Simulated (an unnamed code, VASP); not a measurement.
**SnClF3 in two plane-wave programs**

One calculation is typed for both programs; each brings its own data sets. How far apart do they land? Of the first pair: The structure shown is the start of the unnamed-code relaxation below; VASP solves that cell, so the two are compared at the walk's first step.

Program: the unnamed code. Level of theory: plane waves, with VASP 6.6.1 beside it; PBE. Results are calculated unless marked as measured.

### 1. Set-up

The cell holds 5 atoms: 1 Sn, 1 Cl and 3 F. Its edges and angles: a = 4.497 Å, b = 6.360 Å, c = 32.147 Å, α = 90.0°, β = 90.0°, γ = 45.0°. As first built, before any earlier steps moved the atoms or strained the cell (in the runner's words): the F of the upper face replaced by Cl in a single layer of SnF4. Vacuum lies along c. The height across the vacuum is the one that the program set for its solve, not the one typed.

### 2. The unnamed code: relaxation, PBE

The unnamed code runs on its default PAW (the set named soft_2) files.

The two programs are compared at the cell with which this relaxation starts, whose forces are those of its first step.

The input, input.yaml:

```yaml
crystal:
  lattice:
    - [4.4969346, 0.0, 0.0]
    - [4.4969346, 4.4969346, 0.0]
    - [0.0, 0.0, 19.75882]
  atoms:
    - { symbol: Sn, position: [0.0, 0.0, 0.5] }
    - { symbol: Cl, position: [0.0, 0.0, 0.60561414] }
    - { symbol: F, position: [0.5, 0.5, 0.5] }
    - { symbol: F, position: [0.5, 0.0, 0.5] }
    - { symbol: F, position: [0.0, 0.0, 0.39438586] }
  periodic: [true, true, false]
kpoints:
  mp_grid: { grid: [8, 8, 1] }
scf:
  occupations: { method: fermi_dirac, width: 0.05 }
hamiltonian:
  xc: pbe
  pseudopotentials: { kind: paw }
output:
  forces: true
  stress: true
relax:
  f_tol: 0.02
  max_steps: 50
  cell: {}
```

Started as:

```
> dft run input.yaml --threads 4 --pin off --max-ram 8192MiB --backend cpu --events-out ev --progress --plain --runs-dir out
```

Numbers of over 12 decimals in the logs are rounded to 6 here.

What it wrote:

```text
Warning: crystal.periodic: the lattice vector that does not repeat stood 0.000° off the slab's normal, 19.759 Å along it as the deck builds it. The run solves the slab on a vector along the normal, 32.147 Å long, with every atom where it was (on the deck's vector they left 15.59 Å outside them, and the widest stretch free of ions among them is 2.09 Å). A fractional position that the run reports is one of the run's ce [...]
crystal.periodic: the lattice vector that does not repeat stood 0.000° off the slab's normal, 19.759 Å along it as the deck builds it. The run solves the slab on a vector along the normal, 32.147 Å long, with every atom where it was (on the deck's vector they left 15.59 Å outside them, and the widest stretch free of ions among them is 2.09 Å). A fractional position that the run reports is one of the run's cell, which [...]
Engine: dft, x86_64-unknown-linux-gnu
Pseudopotentials: kind: paw
Pseudopotential: Sn, paw, valence charge 14, recommended cutoff 420 eV (normal), Sn.paw
Pseudopotential: Cl, paw, valence charge 7, recommended cutoff 420 eV (normal), Cl.paw
Pseudopotential: F, paw, valence charge 7, recommended cutoff 420 eV (normal), F.paw
Functional definition: PBE
  parameter kappa = 0.804
  parameter beta = 0.066725
  exchange = pbe_x(kappa = kappa, mu = beta*pi^2/3)
  correlation = pbe_c(beta = beta)
Crystal: 5 atoms, lattice volume = 650.095 Å³
Basis set: ecut = 420 eV, 12819 PW (Γ), exchange–correlation on 64×90×432 points (8 copies of the dense FFT grid, shifted against one another)
Bands: 26, of which v1, the nominal top of the filled ones, is band 21 counted from 1 (20 counted from 0)
Symmetry: 8 space group operations
Space group: P4mm (ITA 99), of the structure as read, at distance tolerance 8.7e-5 Å
k-points: 15 of 64
Non-local potential: Sn, projectors of the file, l = 0: 2, l = 1: 2, l = 2: 2, l = 3: 2
Non-local potential: Cl, projectors of the file, l = 0: 2, l = 1: 2, l = 2: 2
Non-local potential: F, projectors of the file, l = 0: 2, l = 1: 2, l = 2: 1
PAW form: soft (Blöchl's): semilocal exchange-correlation on the pseudo side does not see the compensation charge
PAW one-centre angular grid: Sn, 590 points (default); XC on 64 Gauss nodes
PAW one-centre angular grid: Cl, 110 points (default); XC on 64 Gauss nodes
PAW one-centre angular grid: F, 110 points (default); XC on 64 Gauss nodes
Initial density: superposition of atomic densities (neutral atoms: chi_scale 0, normalization atom), corrected by the library's trained network
Initial wavefunctions: pseudopotential atomic-orbital guess
Functional: x = pbe(κ = 0.804, μ = 0.219515), c = pbe(β = 0.066725)
[...]
SCF iter   2: F=—  HF=-9530.545792 eV  |F-HF|=—  |Δ(HF+E_count)|=   2.66e-4  Δρ=1.17e-4  dr2=2.27e-5  ethr=1.28e-7  ⟨swp⟩=2.1  Hψ=681  notcnv=0
SCF iter   3: F=—  HF=-9530.545800 eV  |F-HF|=—  |Δ(HF+E_count)|=   7.73e-6  Δρ=6.53e-5  dr2=8.35e-6  ethr=5.40e-8  ⟨swp⟩=3.1  Hψ=755  notcnv=0
SCF iter   4: F=—  HF=-9530.545798 eV  |F-HF|=—  |Δ(HF+E_count)|=   1.77e-6  Δρ=1.40e-5  dr2=1.21e-6  ethr=1.99e-8  ⟨swp⟩=2.3  Hψ=598  notcnv=0
SCF iter   5: F=—  HF=-9530.545820 eV  |F-HF|=—  |Δ(HF+E_count)|=   2.26e-5  Δρ=3.80e-6  dr2=3.11e-8  ethr=2.89e-9  ⟨swp⟩=2.6  Hψ=703  notcnv=0
SCF iter   6: F=—  HF=-9530.545820 eV  |F-HF|=—  |Δ(HF+E_count)|=   1.28e-8  Δρ=1.54e-6  dr2=7.21e-9  ethr=7.41e-11  ⟨swp⟩=3.5  Hψ=887  notcnv=0
SCF iter   7: F=—  HF=-9530.545820 eV  |F-HF|=—  |Δ(HF+E_count)|=  3.66e-10  Δρ=5.40e-7  dr2=1.33e-9  ethr=1.72e-11  ⟨swp⟩=2.7  Hψ=744  notcnv=0
SCF iter   8: F=—  HF=-9530.545820 eV  |F-HF|=—  |Δ(HF+E_count)|=  1.84e-10  Δρ=1.29e-7  dr2=4.13e-11  ethr=3.17e-12  ⟨swp⟩=2.9  Hψ=642  notcnv=0
SCF iter   9: F=-9530.545820 eV  HF=-9530.545820 eV  |F-HF|=5.09e-11  |Δ(HF+E_count)|=  2.91e-11  Δρ=3.04e-8  dr2=2.70e-12  ethr=1.00e-12  ⟨swp⟩=8.8  Hψ=2369  notcnv=0
SCF 7 converged in 9 iterations: F = -9530.545820 eV  dr2 = 2.70e-12
relax step   7: F+E_penalty+E_count = -9530.54582049 eV  Δ(F+E_penalty+E_count) = +1.583e-2 eV  max|allowed force component| = 1.016e-2 eV/Å  Δτ_max = 0.0000 Å  P = -0.227 N/m  Ω = 569.033 Å³  fix = [c, alpha, beta]  reactions: c -0.000 N/m  stress off target by 2.27e-1 N/m on what of the cell is left free  SCF on the basis re-selected at this cell (its energy is not comparable with the rows above)  (9 SCF iters)
[...]
relax step   8: F+E_penalty+E_count = -9530.54767580 eV  Δ(F+E_penalty+E_count) = -1.855e-3 eV  max|allowed force component| = 5.174e-4 eV/Å  Δτ_max = 0.0014 Å  P = -0.007 N/m  Ω = 566.431 Å³  energy of the carried Pulay correction = +1.252e-3 eV  fix = [c, alpha, beta]  reactions: c -0.000 N/m  (6 SCF iters, dr2 threshold 6.43e-8 eV, accepted)
[...]
relax step   9: F+E_penalty+E_count = -9530.54657255 eV  Δ(F+E_penalty+E_count) = +1.103e-3 eV  max|allowed force component| = 7.650e-4 eV/Å  Δτ_max = 0.0000 Å  P = -0.020 N/m  Ω = 566.431 Å³  fix = [c, alpha, beta]  reactions: c -0.000 N/m  stress off target by 1.96e-2 N/m on what of the cell is left free  SCF on the basis re-selected at this cell (its energy is not comparable with the rows above)  (8 SCF iters)
basis re-selected at this cell: Δ(F+E_penalty+E_count) = +1.103e-3 eV, ΔP = -0.012 N/m vs the last step (what re-selecting the basis moved, of the pressure what is left beyond the Pulay correction that the steps carried, after the strain that the cell walked since its last selection, with what the two solves' SCF thresholds leave and, on support functions, any second-order correction that the steps lacked; it is no m [...]
SCF converged after 8 iterations
Free energy (F): -9530.546573 eV
Harris-Foulkes:  -9530.546573 eV  (|F-HF|=1.46e-11)
Internal energy: -9530.546573 eV  (E = F + TS)
E sigma→0 (E₀):  -9530.546573 eV
Fermi energy:    -7.474265 eV
--- Per-component energies (eV) ---
  E_band       = -792.026621
  E_kinetic    = 964.817356
  E_local      = -63455.078183  (includes V_loc(G=0)·N_el)
  E_nonlocal   = 219.372915
  E_hartree    = 31282.091635
  E_xc         = -723.341560
  E_vxc        = -518.204922  (∫ρ·V_xc dr)
  E_paw        = -5408.002653  (= ΣΔE_a)
  E_vpaw       = -567.123370  (= ΣTr[D̂ρ^β])
  E_aug_tail   = 0.006239  (compensation charges beyond the density's cutoff)
  E_ewald      = 27589.587678
  E_smearing   = -0.000000  (= −TS)
  E_closure    = -0.000000  (closes the sum)
  Σ components = -9530.546573   (vs F -9530.546573, Δ=0.00e0)
--- Forces (eV/Å), atoms counted from 1 ---
  atom   1  Sn     0.00000000     0.00000000     0.00075183
  atom   2  Cl     0.00000000     0.00000000    -0.00044845
  atom   3  F      0.00000000     0.00000000    -0.00020818
  atom   4  F     -0.00000000     0.00000000    -0.00020818
  atom   5  F      0.00000000     0.00000000     0.00004708
  max |Σ_I F_I| component: 6.59e-5 eV/Å
--- 2D stress c σ (N/m, compression-positive) ---
       -0.019638       0.000000       0.000000
        0.000000      -0.019638       0.000000
        0.000000       0.000000       0.000000
  P = ½ c Tr σ = -0.0196 N/m
--- Relaxed structure (7 steps of the walk, 7 accepted, 2 SCFs on fresh bases) ---
  F+E_penalty+E_count = -9530.54657255 eV   max|allowed force component| = 7.650e-4 eV/Å   (the final SCF, on the basis selected at the relaxed cell)
  cell:  # Å, volume = 566.4311 Å³
    - [4.197606, 0, 0.0]
    - [4.197606, 4.197606, 0.0]
    - [0.0, 0.0, 32.147243]
  atoms:
    - { symbol: Sn, position: [-2.739801608231182e-18, 0, 0.305345] }
    - { symbol: Cl, position: [6.633230464079725e-18, 0, 0.377007] }
    - { symbol: F, position: [0.500000, 0.500000, 0.303859] }
    - { symbol: F, position: [0.500000, 0, 0.303859] }
    - { symbol: F, position: [5.713669319030886e-18, 0, 0.246517] }
```

It took 32 s on 4 threads of Intel Xeon Platinum 8488C (Sapphire Rapids), shared host; peak memory 1 GiB.

The column dr2 measures how far the density is from self-consistency, as an energy; F and HF (Harris–Foulkes) agree once it is small.

### 3. VASP: single point, PBE, start cell, pair 1

The same cell, functional, mesh and smearing now go to VASP, with its own data sets.

Lines of VASP's logs that name or quote its potential files are left out.

The input, INCAR:

```
SYSTEM = SnClF3
PREC = Accurate
ENCUT = 520
EDIFF = 1E-06
NELM = 120
ISMEAR = -1
SIGMA = 0.05
LREAL = .FALSE.
ALGO = Normal
GGA = PE
NBANDS = 27
LORBIT = 11
LWAVE = .FALSE.
LCHARG = .FALSE.
ISIF = 2
LDIPOL = .TRUE.
IDIPOL = 3
DIPOL = 0.5 0.5 0.307
LVHAR = .TRUE.
LASPH = .TRUE.
GGA_COMPAT = .FALSE.
EFERMI = MIDGAP
NELMDL = -8
KPAR = 2
```

The input, POSCAR:

```
SnClF3
1.0
    4.4969350000      0.0000000000      0.0000000000
    4.4969350000      4.4969350000      0.0000000000
    0.0000000000      0.0000000000     32.1472430000
Sn Cl F
1 1 3
Direct
    0.0000000000      0.0000000000      0.3073174891
    0.0000000000      0.0000000000      0.3722316405
    0.5000001112      0.4999998888      0.3073174891
    0.4999998888      0.0000000000      0.3073174891
    0.0000000000      0.0000000000      0.2424033377
```

The input, KPOINTS:

```
Automatic mesh
0
Gamma
8 8 1
0 0 0
```

Potentials, in the order of the species: Sn_d, Cl and F (PBE family, release 64).

Started as:

```
> mpirun -np 2 vasp_std
```

What it wrote:

```text
[banner, memory and clock lines left out]
running    2 mpi-ranks, on    1 nodes
 distrk:  each k-point on    1 cores,    2 groups
 distr:  one band on    1 cores,    1 groups

 POSCAR found type information on POSCAR SnClF
 POSCAR found :  3 types and       5 ions
 LDA part: xc-table for (Slater+PW92), standard interpolation
 POSCAR, INCAR and KPOINTS ok, starting setup
 FFT: planning ... GRIDC
 FFT: planning ... GRID_SOFT
 FFT: planning ... GRID
 WAVECAR not read
 entering main loop
       N       E                     dE             d eps       ncg     rms          rms(c)
DAV:   1     0.443540230360E+03    0.44354E+03   -0.16031E+04   962   0.114E+03
DAV:   2     0.735375218611E+02   -0.37000E+03   -0.35884E+03  1238   0.267E+02
DAV:   3    -0.196671099383E+02   -0.93205E+02   -0.92847E+02   911   0.156E+02
DAV:   4    -0.230919506129E+02   -0.34248E+01   -0.34104E+01  1027   0.402E+01
DAV:   5    -0.231656150196E+02   -0.73664E-01   -0.73614E-01  1050   0.559E+00
DAV:   6    -0.231681539279E+02   -0.25389E-02   -0.25384E-02  1036   0.113E+00
DAV:   7    -0.231682744529E+02   -0.12053E-03   -0.12052E-03  1106   0.227E-01
DAV:   8    -0.231682816317E+02   -0.71788E-05   -0.71782E-05  1089   0.475E-02    0.120E+01
DAV:   9    -0.202404234802E+02    0.29279E+01   -0.11447E+01  1106   0.356E+01    0.637E+00
DAV:  10    -0.200972678551E+02    0.14316E+00   -0.76677E-01   982   0.637E+00    0.375E+00
DAV:  11    -0.200056718259E+02    0.91596E-01   -0.19491E-01  1075   0.620E+00    0.107E+00
DAV:  12    -0.199985984984E+02    0.70733E-02   -0.38752E-02  1186   0.255E+00    0.357E-01
DAV:  13    -0.199990221261E+02   -0.42363E-03   -0.13616E-02  1014   0.100E+00    0.196E-01
DAV:  14    -0.199991743178E+02   -0.15219E-03   -0.12289E-03  1081   0.332E-01    0.107E-01
DAV:  15    -0.199994435589E+02   -0.26924E-03   -0.30607E-04  1040   0.140E-01    0.493E-02
DAV:  16    -0.199999997111E+02   -0.55615E-03   -0.10378E-03   956   0.240E-01    0.441E-02
```

(Continued in part 2 of 2.)

[Lines on the potential files, build, host, timing and source positions are cut from VASP's logs without a mark.]

[Logs are printed without paths, hosts, clocks, repeated set-up lines and the standing remarks that a program may print on its own settings, such as how far it seeks lower states.]

[Hosts, paths, dates, database ids (printed as entryN), source tags and the programs' standing remarks are cut or masked in the printed files.]

[VASP runs that did not converge can be left out without a line of their own.]
